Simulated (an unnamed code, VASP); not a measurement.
## Cross-check of ZnAg between VASP and the unnamed code

Wanted: the spread between two codes on one cell, functional and k mesh. The cell is taken from a series of runs on this material, whose earlier steps may have relaxed, scaled, displaced or heated it; both programs get it as it stands.

Program: the unnamed code. Level of theory: plane waves, with VASP 6.6.1 beside it; PBEsol. Results are calculated unless marked as measured.

## 1. The starting structure

Symmetry: Pm-3m, No. 221, cubic system. The conventional cell has a = 3.117 Å, b = 3.117 Å, c = 3.117 Å, α = 90.00°, β = 90.00°, γ = 90.00°. Nearest to Zn lie 8 Ag at 2.70 Å. Nearest to Ag lie 8 Zn at 2.70 Å. Farther neighbours are not listed.

## 2. VASP: zone-centre phonons, PBEsol

Second derivatives magnify differences that forces hide, and they need a tight electronic threshold.

Lines of VASP's logs that name or quote its potential files are left out.

File INCAR:

```
SYSTEM = ZnAg
PREC = Accurate
ENCUT = 500
EDIFF = 1E-08
NELM = 120
ISMEAR = -1
SIGMA = 0.1
LREAL = .FALSE.
ALGO = Normal
GGA = PS
NBANDS = 17
LASPH = .TRUE.
LORBIT = 11
LWAVE = .FALSE.
LCHARG = .FALSE.
ISIF = 2
IBRION = 8
GGA_COMPAT = .FALSE.
KPAR = 2
```

File POSCAR:

```
ZnAg
1.0
    3.1174236605      0.0000000000      0.0000000000
    0.0000000000      3.1174236605      0.0000000000
    0.0000000000      0.0000000000      3.1174236605
Zn Ag
1 1
Direct
    0.5000000000      0.5000000000      0.5000000000
    0.0000000000      0.0000000000      0.0000000000
```

File KPOINTS:

```
Automatic mesh
0
Gamma
16 16 16
0 0 0
```

Potentials, in the order of the species: Zn and Ag (PBE family, release 64).

On the command line:

```console
mpirun -np 2 vasp_std
```

Numbers of over 12 decimals in the logs are rounded to 6 here.

What it wrote:

```text
[banner, memory and clock lines left out]
running    2 mpi-ranks, on    1 nodes
 distrk:  each k-point on    1 cores,    2 groups
 distr:  one band on    1 cores,    1 groups

 POSCAR found type information on POSCAR ZnAg
 POSCAR found :  2 types and       2 ions
|                                                                             |
|               ----> ADVICE to this user running VASP <----                  |
|                                                                             |
|     You enforced a specific xc type in the INCAR file but a different       |
|     [... a line on the potential file left out ...]
|     I HOPE YOU KNOW WHAT YOU ARE DOING!                                     |
|                                                                             |

 LDA part: xc-table for (Slater+PW92), standard interpolation
 POSCAR, INCAR and KPOINTS ok, starting setup
 FFT: planning ... GRIDC
 FFT: planning ... GRID_SOFT
 FFT: planning ... GRID
 WAVECAR not read
 entering main loop
       N       E                     dE             d eps       ncg     rms          rms(c)
DAV:   1     0.117526819836E+03    0.11753E+03   -0.11349E+04  5866   0.170E+03
DAV:   2    -0.184146712211E+01   -0.11937E+03   -0.11476E+03  5711   0.305E+02
DAV:   3    -0.562692942176E+01   -0.37855E+01   -0.37677E+01  6362   0.634E+01
DAV:   4    -0.565204781517E+01   -0.25118E-01   -0.25113E-01  6330   0.454E+00
DAV:   5    -0.565230308125E+01   -0.25527E-03   -0.25526E-03  6328   0.466E-01    0.731E+00
DAV:   6    -0.506016647656E+01    0.59214E+00   -0.22268E+00  5899   0.194E+01    0.449E+00
DAV:   7    -0.503871823787E+01    0.21448E-01   -0.35394E-02  7060   0.455E+00    0.252E+00
DAV:   8    -0.502754324073E+01    0.11175E-01   -0.76073E-03  5967   0.972E-01    0.149E-01
DAV:   9    -0.502747294731E+01    0.70293E-04   -0.14709E-04  7822   0.336E-01    0.438E-02
DAV:  10    -0.502748178025E+01   -0.88329E-05   -0.41910E-05  7126   0.777E-02    0.111E-02
DAV:  11    -0.502748033445E+01    0.14458E-05   -0.78693E-06  6165   0.366E-02    0.287E-03
DAV:  12    -0.502748039262E+01   -0.58174E-07   -0.93268E-08  6215   0.313E-03    0.389E-03
DAV:  13    -0.502748017659E+01    0.21603E-06   -0.32477E-08  5703   0.778E-03    0.763E-04
DAV:  14    -0.502748017560E+01    0.99089E-09   -0.85903E-09  2936   0.279E-03
   1 F= -.50274802E+01 E0= -.50191021E+01  d E =-.167562E-01
 Linear response reoptimize wavefunctions to high precision
DAV:   1    -0.502748017782E+01   -0.22242E-08   -0.99467E-10  3094   0.583E-04
DAV:   2    -0.502748017787E+01   -0.50932E-10   -0.37319E-10  2920   0.238E-04
 Linear response DOF=           2
 Linear response progress:
  Degree of freedom:   1/  2
       N       E                     dE             d eps       ncg     rms          rms(c)
RMM:   1    -0.207304713108E+00   -0.20730E+00    0.93764E-03 20939   0.186E+00
RMM:   2    -0.207645696481E+00   -0.34098E-03   -0.47638E-04 21239   0.229E-01    0.378E-02
RMM:   3    -0.207467177751E+00    0.17852E-03   -0.22117E-05 23744   0.356E-02    0.216E-02
RMM:   4    -0.207267262297E+00    0.19992E-03   -0.18348E-05 24157   0.293E-02    0.311E-03
RMM:   5    -0.207242459497E+00    0.24803E-04   -0.47555E-07 24476   0.505E-03    0.765E-04
RMM:   6    -0.207238075485E+00    0.43840E-05   -0.27940E-08 24820   0.105E-03    0.209E-04
RMM:   7    -0.207239202803E+00   -0.11273E-05   -0.93013E-09 24766   0.432E-04    0.436E-05
RMM:   8    -0.207239027488E+00    0.17532E-06   -0.31825E-09 25234   0.130E-04    0.233E-05
RMM:   9    -0.207238917820E+00    0.10967E-06   -0.22323E-09 25470   0.663E-05    0.676E-06
RMM:  10    -0.207238900240E+00    0.17579E-07   -0.18925E-09 23325   0.430E-05    0.247E-06
RMM:  11    -0.207238907047E+00   -0.68069E-08   -0.15363E-09 20797   0.350E-05    0.262E-07
 first order change of Fermi-energy  -0.23424E-04
 force on displaced ion       1 direction 1 :  -3.878  -0.000   0.000
 Linear response progress:
  Degree of freedom:   2/  2
       N       E                     dE             d eps       ncg     rms          rms(c)
RMM:   1    -0.296267886129E+00   -0.29627E+00   -0.23000E-01 22991   0.348E+00
RMM:   2    -0.293000103767E+00    0.32678E-02   -0.79014E-03 21735   0.761E-01    0.907E-02
RMM:   3    -0.292685926267E+00    0.31418E-03   -0.30442E-04 23271   0.143E-01    0.515E-02
RMM:   4    -0.292590039446E+00    0.95887E-04   -0.32972E-04 23170   0.114E-01    0.922E-03
RMM:   5    -0.292579431655E+00    0.10608E-04   -0.13492E-05 23030   0.254E-02    0.439E-03
RMM:   6    -0.292559258776E+00    0.20173E-04   -0.16802E-06 23724   0.840E-03    0.136E-03
RMM:   7    -0.292534839718E+00    0.24419E-04   -0.95238E-08 23435   0.207E-03    0.125E-04
RMM:   8    -0.292532876052E+00    0.19637E-05   -0.90309E-09 24358   0.385E-04    0.901E-05
RMM:   9    -0.292531673046E+00    0.12030E-05   -0.44383E-09 24312   0.220E-04    0.297E-05
RMM:  10    -0.292531219121E+00    0.45392E-06   -0.20354E-09 24662   0.120E-04    0.346E-06
RMM:  11    -0.292531234613E+00   -0.15492E-07   -0.24497E-09 25119   0.678E-05    0.286E-06
RMM:  12    -0.292531279655E+00   -0.45042E-07   -0.21676E-09 22790   0.554E-05    0.542E-07
RMM:  13    -0.292531270582E+00    0.90736E-08   -0.13886E-09 16356   0.518E-05    0.368E-07
 first order change of Fermi-energy   0.39350E-03
 force on displaced ion       2 direction 1 :  -3.962   0.000  -0.000
 Linear response finished
```

OUTCAR, selected parts (step 2):

```text
ion  position               nearest neighbor table
   1  0.500  0.500  0.500-   2 2.70   2 2.70   2 2.70   2 2.70   2 2.70   2 2.70   2 2.70   2 2.70

  LATTYP: Found a simple cubic cell.
 ALAT       =     3.1174236605

 Subroutine GETGRP returns: Found 48 space group operations
 (whereof 48 operations were pure point group operations)

The static configuration has the point symmetry O_h .

 Found    165 irreducible k-points:

   k-points           NKPTS =    165   k-points in BZ     NKDIM =    165   number of bands    NBANDS=     17

   dimension x,y,z NGX =    24 NGY =   24 NGZ =   24
   dimension x,y,z NGXF=    48 NGYF=   48 NGZF=   48

   ENCUT  =  500.0 eV  36.75 Ry    6.06 a.u.   5.68  5.68  5.68*2*pi/ulx,y,z

   NELECT =      23.0000    total number of electrons

 k-points in reciprocal lattice and weights: Automatic mesh
   0.00000000  0.00000000  0.00000000       0.000
   0.06250000  0.00000000  0.00000000       0.001
   0.12500000  0.00000000  0.00000000       0.001
   0.18750000  0.00000000  0.00000000       0.001
   0.25000000  0.00000000  0.00000000       0.001
   0.31250000  0.00000000  0.00000000       0.001
   0.37500000  0.00000000  0.00000000       0.001
   0.43750000  0.00000000  0.00000000       0.001
   0.50000000  0.00000000  0.00000000       0.001
[...]
0.50000000  0.50000000  0.43750000       0.001
   0.50000000  0.50000000  0.50000000       0.000

 average (electrostatic) potential at core
       1 -32.9627       2 -73.1952

  Total        0.0339041      0.0339041      0.0339041     -0.0000000     -0.0000000     -0.0000000
  in kB        1.7929790      1.7929790      1.7929790     -0.0000000     -0.0000000     -0.0000000
  external PRESSURE =       1.7929790 kB  Pullay stress =       0.0000000 kB

  energy-cutoff  :      500.00
  volume of cell :       30.30
      direct lattice vectors                 reciprocal lattice vectors
     3.117423661  0.000000000  0.000000000     0.320777703  0.000000000  0.000000000
     0.000000000  3.117423661  0.000000000     0.000000000  0.320777703  0.000000000
     0.000000000  0.000000000  3.117423661     0.000000000  0.000000000  0.320777703

 POSITION                                       TOTAL-FORCE (eV/Angst)
 -----------------------------------------------------------------------------------
      1.55871      1.55871      1.55871         0.000000      0.000000      0.000000
      0.00000      0.00000      0.00000         0.000000      0.000000      0.000000
 -----------------------------------------------------------------------------------
    total drift:                                0.000000      0.000000     -0.000000

 Eigenvectors and eigenvalues of the dynamical matrix
 ----------------------------------------------------

   1 f  =    4.844673 THz    30.439979 2PiTHz  161.600902 cm-1    20.035949 meV
             X         Y         Z           dx          dy          dz
      1.558712  1.558712  1.558712     0.000000    0.785829   -0.000000
      0.000000  0.000000  0.000000     0.000000   -0.618444    0.000000

   2 f  =    4.844673 THz    30.439979 2PiTHz  161.600902 cm-1    20.035949 meV
             X         Y         Z           dx          dy          dz
      1.558712  1.558712  1.558712    -0.000000    0.000000    0.785829
      0.000000  0.000000  0.000000     0.000000    0.000000   -0.618444

   3 f  =    4.844673 THz    30.439979 2PiTHz  161.600902 cm-1    20.035949 meV
             X         Y         Z           dx          dy          dz
      1.558712  1.558712  1.558712     0.785829    0.000000    0.000000
      0.000000  0.000000  0.000000    -0.618444    0.000000    0.000000

   4 f/i=    0.025250 THz     0.158648 2PiTHz    0.842239 cm-1     0.104424 meV
             X         Y         Z           dx          dy          dz
      1.558712  1.558712  1.558712    -0.618444    0.000000   -0.000000
      0.000000  0.000000  0.000000    -0.785829   -0.000000    0.000000

   5 f/i=    0.025250 THz     0.158648 2PiTHz    0.842239 cm-1     0.104424 meV
             X         Y         Z           dx          dy          dz
      1.558712  1.558712  1.558712     0.000000    0.618444   -0.000000
      0.000000  0.000000  0.000000     0.000000    0.785829    0.000000

   6 f/i=    0.025250 THz     0.158648 2PiTHz    0.842239 cm-1     0.104424 meV
             X         Y         Z           dx          dy          dz
      1.558712  1.558712  1.558712     0.000000   -0.000000   -0.618444
      0.000000  0.000000  0.000000    -0.000000    0.000000   -0.785829

 ELASTIC MODULI CONTR FROM IONIC RELAXATION (kBar)
 Direction    XX          YY          ZZ          XY          YZ          ZX
 --------------------------------------------------------------------------------
 XX           0.0000      0.0000      0.0000      0.0000      0.0000      0.0000
 YY           0.0000      0.0000      0.0000      0.0000      0.0000      0.0000
 ZZ           0.0000      0.0000      0.0000      0.0000      0.0000      0.0000
 XY           0.0000      0.0000      0.0000      0.0000      0.0000      0.0000
 YZ           0.0000      0.0000      0.0000      0.0000      0.0000      0.0000
 ZX           0.0000      0.0000      0.0000      0.0000      0.0000      0.0000
 --------------------------------------------------------------------------------
```

[end of part 1 of 2]

[Lines on the potential files, build, host, timing and source positions are cut from VASP's logs without a mark.]

[Logs are printed without paths, hosts, clocks, repeated set-up lines and the standing remarks that a program may print on its own settings, such as how far it seeks lower states.]

[Hosts, paths, dates, database ids (printed as entryN), source tags and the programs' standing remarks are cut or masked in the printed files.]

[VASP runs that did not converge can be left out without a line of their own.]
